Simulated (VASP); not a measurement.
# Ag3Pt4 in VASP: settings compared

One slab, Ag3Pt4, is run at these levels: PBEsol, PBEsol+U; tasks: single point.

Program: VASP 6.6.1. These are calculated values, not measurements. Logs are shortened: lines on timing, memory, paths and dates and some standing lists are left out, and cuts for length are marked.

### Step 1. The slab as given

The cell holds a slab with vacuum, 7 atoms: a = 2.795 Å, b = 2.795 Å, c = 29.239 Å, α = 90.00°, β = 90.00°, γ = 120.00°.

### Step 2. Single point, PBEsol

INCAR

```
PREC = Accurate
ENCUT = 520
EDIFF = 1E-6
ISMEAR = -1
SIGMA = 0.05
LREAL = False
LASPH = True
NELM = 100
ALGO = Fast
ISIF = 2
LWAVE = False
LCHARG = False
LDIPOL = True
IDIPOL = 3
DIPOL = 0.5 0.5 0.500
GGA = PS
```

KPOINTS

```
Automatic mesh
0
Gamma
  8 8 1
```

POSCAR

```
Ag3Pt4
1.0
    2.7953457527      0.0000000000      0.0000000000
   -1.3976728764      2.4208404343      0.0000000000
    0.0000000000      0.0000000000     29.2394945589
Pt Ag
4 3
Direct
    0.3333333333      0.6666666667      0.2565023819
    0.0000000000      0.0000000000      0.4188341273
    0.6666666667      0.3333333333      0.5811658727
    0.3333333333      0.6666666667      0.7434976181
    0.6666666667      0.3333333333      0.3376682546
    0.3333333333      0.6666666667      0.5000000000
    0.0000000000      0.0000000000      0.6623317454
```

Potentials or basis: VASP PAW PBE potentials, release 64 (Pt, Ag).

Command:

```sh
cat potpaw_PBE.64/Pt/POTCAR potpaw_PBE.64/Ag/POTCAR > POTCAR
mpirun -np 1 vasp_std > vasp.out
```

OUTCAR:

```text
PREC = Accurate
   ENCUT = 520
   EDIFF = 1E-6
   ISMEAR = -1
   LREAL = False
   LASPH = True
   NELM = 100
   ISIF = 2
   GGA = PS

 ion  position               nearest neighbor table
   1  0.333  0.667  0.257-   5 2.87   5 2.87   5 2.87
   2  0.000  0.000  0.419-   6 2.87   5 2.87   6 2.87   5 2.87   6 2.87   5 2.87
   3  0.667  0.333  0.581-   6 2.87   7 2.87   6 2.87   7 2.87   7 2.87   6 2.87
   4  0.333  0.667  0.743-   7 2.87   7 2.87   7 2.87
   5  0.667  0.333  0.338-   1 2.87   2 2.87   1 2.87   2 2.87   2 2.87   1 2.87
   6  0.333  0.667  0.500-   3 2.87   2 2.87   3 2.87   2 2.87   2 2.87   3 2.87
   7  0.000  0.000  0.662-   4 2.87   3 2.87   4 2.87   3 2.87   4 2.87   3 2.87

  LATTYP: Found a hexagonal cell.
 ALAT       =     2.7953457527
 C/A-ratio  =    10.4600636721

  Lattice vectors:

 A1 = (   2.7953457527,   0.0000000000,   0.0000000000)
 A2 = (  -1.3976728764,   2.4208404343,   0.0000000000)
 A3 = (   0.0000000000,   0.0000000000,  29.2394945589)

Analysis of symmetry for initial positions (statically):
=====================================================================
 Subroutine PRICEL returns:
 Original cell was already a primitive cell.

 Routine SETGRP: Setting up the symmetry group for a
 hexagonal supercell.

 Subroutine GETGRP returns: Found 12 space group operations
 (whereof  6 operations were pure point group operations)
 out of a pool of 24 trial point group operations.

The static configuration has the point symmetry C_3v.
 The point group associated with its full space group is D_3d.

Analysis of symmetry for dynamics (positions and initial velocities):
=====================================================================
 Subroutine PRICEL returns:
 Original cell was already a primitive cell.

 Routine SETGRP: Setting up the symmetry group for a
 hexagonal supercell.

 Subroutine GETGRP returns: Found 12 space group operations
 (whereof  6 operations were pure point group operations)
 out of a pool of 24 trial point group operations.

The dynamic configuration has the point symmetry C_3v.
 The point group associated with its full space group is D_3d.

 Subroutine INISYM returns: Found 12 space group operations
 (whereof  6 operations are pure point group operations),
 and found     1 'primitive' translations

----------------------------------------------------------------------------------------

                                     Primitive cell

  volume of cell :     197.8662

  direct lattice vectors                    reciprocal lattice vectors
     2.795345753  0.000000000  0.000000000     0.357737500  0.206539842  0.000000000
    -1.397672876  2.420840434  0.000000000     0.000000000  0.413079683  0.000000000
     0.000000000  0.000000000 29.239494559     0.000000000  0.000000000  0.034200318

  length of vectors
     2.795345753  2.795345753 29.239494559     0.413079683  0.413079683  0.034200318

  position of ions in fractional coordinates (direct lattice)
     0.333333333  0.666666667  0.256502382
     0.000000000  0.000000000  0.418834127
     0.666666667  0.333333333  0.581165873
     0.333333333  0.666666667  0.743497618
     0.666666667  0.333333333  0.337668255
     0.333333333  0.666666667  0.500000000
     0.000000000  0.000000000  0.662331745

  ion indices of the primitive-cell ions
   primitive index   ion index
                 1           1
                 2           2
                 3           3
                 4           4
                 5           5
                 6           6
                 7           7

----------------------------------------------------------------------------------------

 KPOINTS: Automatic mesh

Automatic generation of k-mesh.
 Grid dimensions read from file:
 generate k-points for:    8    8    1

 Generating k-lattice:

  Cartesian coordinates                     Fractional coordinates (reciprocal lattice)
     0.044717187  0.025817480  0.000000000     0.125000000 -0.000000000  0.000000000
     0.000000000  0.051634960  0.000000000     0.000000000  0.125000000  0.000000000
     0.000000000  0.000000000  0.034200318     0.000000000  0.000000000  1.000000000

  Length of vectors
     0.051634960  0.051634960  0.034200318

  Shift w.r.t. Gamma in fractional coordinates (k-lattice)
     0.000000000  0.000000000  0.000000000

 Subroutine IBZKPT returns following result:
 ===========================================

 Found     10 irreducible k-points:

 Following reciprocal coordinates:
            Coordinates               Weight
  0.000000  0.000000  0.000000      1.000000
  0.125000  0.000000  0.000000      6.000000
  0.250000  0.000000  0.000000      6.000000
  0.375000  0.000000  0.000000      6.000000
  0.500000  0.000000  0.000000      3.000000
  0.125000  0.125000  0.000000      6.000000
  0.250000  0.125000  0.000000     12.000000
  0.375000  0.125000  0.000000     12.000000
  0.250000  0.250000  0.000000      6.000000
  0.375000  0.250000  0.000000      6.000000
   k-points           NKPTS =     10   k-points in BZ     NKDIM =     10   number of bands    NBANDS=     43
   number of dos      NEDOS =    301   number of ions     NIONS =      7
   total plane-waves  NPLWV = 129024
   dimension x,y,z NGX =    24 NGY =   24 NGZ =  224
   dimension x,y,z NGXF=    48 NGYF=   48 NGZF=  448
   ions per type =               4   3
   NGX,Y,Z   is equivalent  to a cutoff of  14.27, 14.27, 12.74 a.u.
   NGXF,Y,Z  is equivalent  to a cutoff of  28.55, 28.55, 25.47 a.u.
 SYSTEM =  unknown system
   PREC   = accura    normal or accurate (medium, high low for compatibility)
   ISTART =      0    job   : 0-new  1-cont  2-samecut
   ICHARG =      2    charge: 1-file 2-atom 10-const
   ISPIN  =      1    spin polarized calculation?
   LNONCOLLINEAR =      F non collinear calculations
   LSORBIT =      F    spin-orbit coupling
   LASPH  =      T    aspherical Exc in radial PAW
   ENCUT  =  520.0 eV  38.22 Ry    6.18 a.u.   5.20  5.20 54.37*2*pi/ulx,y,z
   NELM   =    100;   NELMIN=  2; NELMDL= -5     # of ELM steps
   EDIFF  = 0.1E-05   stopping-criterion for ELM
   LREAL  =      F    real-space projection
   EDIFFG = 0.1E-04   stopping-criterion for IOM
   NSW    =      0    number of steps for IOM
   IBRION =     -1    ionic relax: 0-MD 1-quasi-New 2-CG
   NFREE  =      0    steps in history (QN), initial steepest desc. (CG)
   ISIF   =      2    stress and relaxation
   ISYM   =      2    0-nonsym 1-usesym 2-fastsym
   POTIM  = 0.5000    time-step for ionic-motion
   TEBEG  =    0.0;   TEEND  =   0.0 temperature during run
   PSTRESS=    0.0 pullay stress
   NELECT =      73.0000    total number of electrons
   NUPDOWN=      -1.0000    fix difference up-down
   EMIN   =  10.00;   EMAX   =-10.00  energy-range for DOS
   EFERMI =   0.00;   METHOD = LEGACY
   ISMEAR =    -1;   SIGMA  =   0.05  broadening in eV -4-tet -1-fermi 0-gaus
   EFERMI_NEDOS =   21; number of points for ismear=-14 and -15
   IALGO  =     68    algorithm
   IMIX   =      4    mixing-type and parameters
     AMIX     =   0.40;   BMIX     =  1.00
     AMIX_MAG =   1.60;   BMIX_MAG =  1.00
  volume/ion in A,a.u.               =      28.27       190.75
  Fermi-wavevector in a.u.,A,eV,Ry     =   1.174155  2.218830 18.757521  1.378639
  Thomas-Fermi vector in A             =   2.310556
   LORBIT       =      0    0 simple, 1 ext, 2 COOP (PROOUT), +10 PAW based schemes
   GGA     = PS    functional components
   LHFCALC =     F    Hartree Fock is set to
   AEXX    =    0.0000 exact exchange contribution
   IVDW    =     0    specifies the selected vdW correction
   LEPSILON=     F    determine dielectric tensor
   LRPA    =     F    only Hartree local field effects (RPA)
 non-spin polarized calculation
 RMM-DIIS sequential band-by-band and
  energy-cutoff  :      520.00
  volume of cell :      197.87
 maximum number of plane-waves:      5365
 NGX is ok and might be reduce to    24
   NGX = 11   NGY = 11   NGZ =109

 number of electron      73.0000009 magnetization

 dipolmoment           0.000000      0.000000     -0.000000 electrons x Angstroem

 Free energy of the ion-electron system (eV)
  ---------------------------------------------------
  ext. energy  EPLUGINS =         0.00000000
  ---------------------------------------------------
  free energy    TOTEN  =       -36.60359012 eV

  energy without entropy =      -36.54995817  energy(sigma->0) =      -36.57677414

 E-fermi :   2.6618     XC(G=0):  -7.9660

 val. band max:        2.6611640584   @ k =   0.2500   0.1250   0.0000
 cond. band min:       2.6781569293   @ k =   0.2500   0.1250   0.0000
 fundamental gap:      0.0169928708
 Fermi energy:         2.6618011157

 k-point     1 :       0.0000    0.0000    0.0000
  band No.  band energies     occupation
      1      -5.8498      2.00000
      2      -5.4080      2.00000
      3      -4.7372      2.00000
      4      -4.5671      2.00000
      5      -3.7050      2.00000
      6      -3.5371      2.00000
[... 35 lines left out ...]
     42       2.9109      0.01363
     43       3.2085      0.00004

 k-point     2 :       0.1250    0.0000    0.0000
  band No.  band energies     occupation
      1      -5.3403      2.00000
      2      -4.9059      2.00000
      3      -4.2277      2.00000
      4      -4.0482      2.00000
      5      -3.3247      2.00000
      6      -3.1519      2.00000
[... 35 lines left out ...]
     42       4.1932      0.00000
     43       4.7552      0.00000

 k-point     3 :       0.2500    0.0000    0.0000
  band No.  band energies     occupation
      1      -4.1199      2.00000
      2      -3.7986      2.00000
      3      -3.2343      2.00000
      4      -3.1359      2.00000
      5      -2.9360      2.00000
      6      -2.7114      2.00000
[... 275 lines left out ...]
      6      -2.3370      2.00000
[... 35 lines left out ...]
     42       8.6296      0.00000
     43       9.7029      0.00000

 k-point    10 :       0.3750    0.2500    0.0000
  band No.  band energies     occupation
      1      -2.8734      2.00000
      2      -2.5880      2.00000
      3      -2.5704      2.00000
      4      -2.4176      2.00000
      5      -2.3897      2.00000
      6      -2.3569      2.00000
[... 35 lines left out ...]
     42       8.2414      0.00000
     43       8.3833      0.00000

------------------------ aborting loop because EDIFF is reached ----------------------------------------

 vacuum level on the upper side and lower side of the slab       (xc-potential included)        -0.176        -0.176

  FORCE on cell =-STRESS in cart. coord.  units (eV):
  Direction    XX          YY          ZZ          XY          YZ          ZX
  --------------------------------------------------------------------------------------
  -------------------------------------------------------------------------------------
  Total       -8.0736917     -8.0736917     -3.6017953      0.0000000     -0.0000000      0.0000000
  in kB      -65.3749222    -65.3749222    -29.1647364      0.0000000     -0.0000000      0.0000000
  external PRESSURE =     -53.3048602 kB  Pullay stress =       0.0000000 kB

 VOLUME and BASIS-vectors are now :
 -----------------------------------------------------------------------------
  energy-cutoff  :      520.00
  volume of cell :      197.87
      direct lattice vectors                 reciprocal lattice vectors
     2.795345753  0.000000000  0.000000000     0.357737500  0.206539842  0.000000000
    -1.397672876  2.420840434  0.000000000     0.000000000  0.413079683  0.000000000
     0.000000000  0.000000000 29.239494559     0.000000000  0.000000000  0.034200318

 POSITION                                       TOTAL-FORCE (eV/Angst)
 -----------------------------------------------------------------------------------
     -0.00000      1.61389      7.50000        -0.000000      0.000000      0.286168
      0.00000      0.00000     12.24650         0.000000     -0.000000      0.040209
      1.39767      0.80695     16.99300        -0.000000     -0.000000     -0.040209
     -0.00000      1.61389     21.73949         0.000000     -0.000000     -0.286168
      1.39767      0.80695      9.87325         0.000000     -0.000000     -0.078028
     -0.00000      1.61389     14.61975        -0.000000     -0.000000     -0.000000
      0.00000      0.00000     19.36625        -0.000000     -0.000000      0.078028
 -----------------------------------------------------------------------------------
    total drift:                                0.000000     -0.000000     -0.000000

  FREE ENERGIE OF THE ION-ELECTRON SYSTEM (eV)
  ---------------------------------------------------
  free  energy   TOTEN  =       -36.6035901150 eV

  energy  without entropy=      -36.5499581729  energy(sigma->0) =      -36.57677414

 vacuum level on the upper side and lower side of the slab         8.403         8.403
```

Wall time 4 min (1 thread of Intel Xeon Platinum 8375C at 2.90GHz (Ice Lake), shared host); peak memory 0.39 GiB.

Results:

- Free energy: -36.6036 eV
- Largest force: 0.286 eV/Å
- Band gap on the k mesh: none (metal or under the smearing width)

Forces on the atoms (eV/Å):
```
Pt   0.000  0.000  0.286
Pt   0.000  0.000  0.040
Pt   0.000  0.000 -0.040
Pt   0.000  0.000 -0.286
Ag   0.000  0.000 -0.078
Ag   0.000  0.000  0.000
Ag   0.000  0.000  0.078
```

Levels at points of the mesh, in eV from the Fermi level:
```
           k point  band 33  band 34  band 35  band 36  band 37  band 38  band 39  band 40
(0.00, 0.00, 0.00)    -1.48    -0.66    -0.66    -0.51    -0.51    -0.21    -0.21    -0.20
(0.50, 0.00, 0.00)     0.57     0.61     0.68     0.68     1.34     1.88     1.94     2.36
```

Caveat: the PAW data sets were made with another functional, which shifts forces and pressure a little.

### Step 3. Single point, PBEsol+U

INCAR, as its differences from that of step 2:

```diff
@@ -12,2 +12,9 @@
 LCHARG = False
+LMAXMIX = 4
+LDAU = True
+LDAUTYPE = 2
+LDAUL = 2 2
+LDAUU = 2 2
+LDAUJ = 0 0
+LDAUPRINT = 1
 LDIPOL = True
```

KPOINTS is that of step 2.

POSCAR is that of step 2.

Potentials or basis: VASP PAW PBE potentials, release 64 (Pt, Ag).

Command:

```sh
cat potpaw_PBE.64/Pt/POTCAR potpaw_PBE.64/Ag/POTCAR > POTCAR
mpirun -np 1 vasp_std > vasp.out
```

It took 4.4 min on 1 thread of Intel Xeon Platinum 8375C at 2.90GHz (Ice Lake), shared host; peak memory 0.39 GiB.

It converged, with:

```
Free energy            : -28.6034 eV
Largest force          : 0.419 eV/Å
Band gap on the k mesh : none (metal or under the smearing width)
```

Forces in eV/Å, atoms in the order of the input:
```
Pt   0.000  0.000  0.419
Pt   0.000  0.000  0.040
Pt   0.000  0.000 -0.040
Pt   0.000  0.000 -0.419
Ag   0.000  0.000 -0.094
Ag   0.000  0.000  0.000
Ag   0.000  0.000  0.094
```

Levels at points of the mesh, in eV from the Fermi level:
```tsv
k point	band 32	band 33	band 34	band 35	band 36	band 37	band 38	band 39	band 40	band 41
(0.00, 0.00, 0.00)	-2.48	-1.30	-0.87	-0.87	-0.73	-0.73	-0.50	-0.50	-0.49	-0.49
(0.50, 0.00, 0.00)	0.55	0.55	0.69	0.69	0.86	1.57	2.11	2.14	2.64	3.04
```

Eigenvalues of the final occupation matrices:
| site | spin | trace | eigenvalues |
| --- | --- | --- | --- |
| site 1 d | 1 | 4.10 | 0.74 0.74 0.84 0.89 0.89 |
| site 1 d | 2 | 4.10 | 0.74 0.74 0.84 0.89 0.89 |
| site 2 d | 1 | 4.13 | 0.78 0.78 0.83 0.87 0.87 |
| site 2 d | 2 | 4.13 | 0.78 0.78 0.83 0.87 0.87 |
| site 3 d | 1 | 4.13 | 0.78 0.78 0.83 0.87 0.87 |
| site 3 d | 2 | 4.13 | 0.78 0.78 0.83 0.87 0.87 |
| site 4 d | 1 | 4.10 | 0.74 0.74 0.84 0.89 0.89 |
| site 4 d | 2 | 4.10 | 0.74 0.74 0.84 0.89 0.89 |
| site 5 d | 1 | 4.66 | 0.92 0.93 0.93 0.94 0.94 |
| site 5 d | 2 | 4.66 | 0.92 0.93 0.93 0.94 0.94 |
| site 6 d | 1 | 4.65 | 0.92 0.93 0.93 0.94 0.94 |
| site 6 d | 2 | 4.65 | 0.92 0.93 0.93 0.94 0.94 |

Caveat: the PAW data sets were made with another functional, which shifts forces and pressure a little; U without spin polarisation on a metal has little footing; the U is typed as a test and isn't derived for this compound. Spin-orbit coupling is left out, which matters for the levels of Pt.
